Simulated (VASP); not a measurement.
A run of VASP 6.6.1 is set up as follows.

File INCAR:

```
PREC = Accurate
ENCUT = 520
EDIFF = 1E-7
ISMEAR = 0
SIGMA = 0.1
LREAL = F
LASPH = T
NELM = 100
ALGO = Normal
ISIF = 2
LWAVE = F
LCHARG = F
GGA = PE
NBANDS = 17
```

File KPOINTS:

```
regular mesh
0
Gamma
  6 6 6
```

The input POSCAR:

```
HfPt
1.0
    3.2300000000      0.0000000000      0.0000000000
    0.0000000000      3.2300000000      0.0000000000
    0.0000000000      0.0000000000      3.2300000000
Hf Pt
1 1
Direct
    0.0000000000      0.0000000000      0.0000000000
    0.5000000000      0.5000000000      0.5000000000
```

Potentials or basis: VASP PAW PBE potentials, release 64 (Hf_pv, Pt).

Run with:

```bash
$ cat potpaw_PBE.64/Hf_pv/POTCAR potpaw_PBE.64/Pt/POTCAR > POTCAR
$ mpirun -np 1 vasp_std > vasp.out
```

Task: What does it give for the pressure?

Result: 18.8 GPa.

Task: What does it give for the band gap on the k mesh?

Result: None (metal or under the smearing width).

Caveat: so large a pressure means that the cell lies far from this level's equilibrium, or that cutoff or potentials fall short. Spin-orbit coupling is left out, which matters for the levels of Hf, Pt.

Time and hardware: the PBE single point behind this (2 atoms in its input) took 13 s of wall time on one MPI rank of AMD EPYC 7R43 (Zen 3). The host was shared with other jobs.
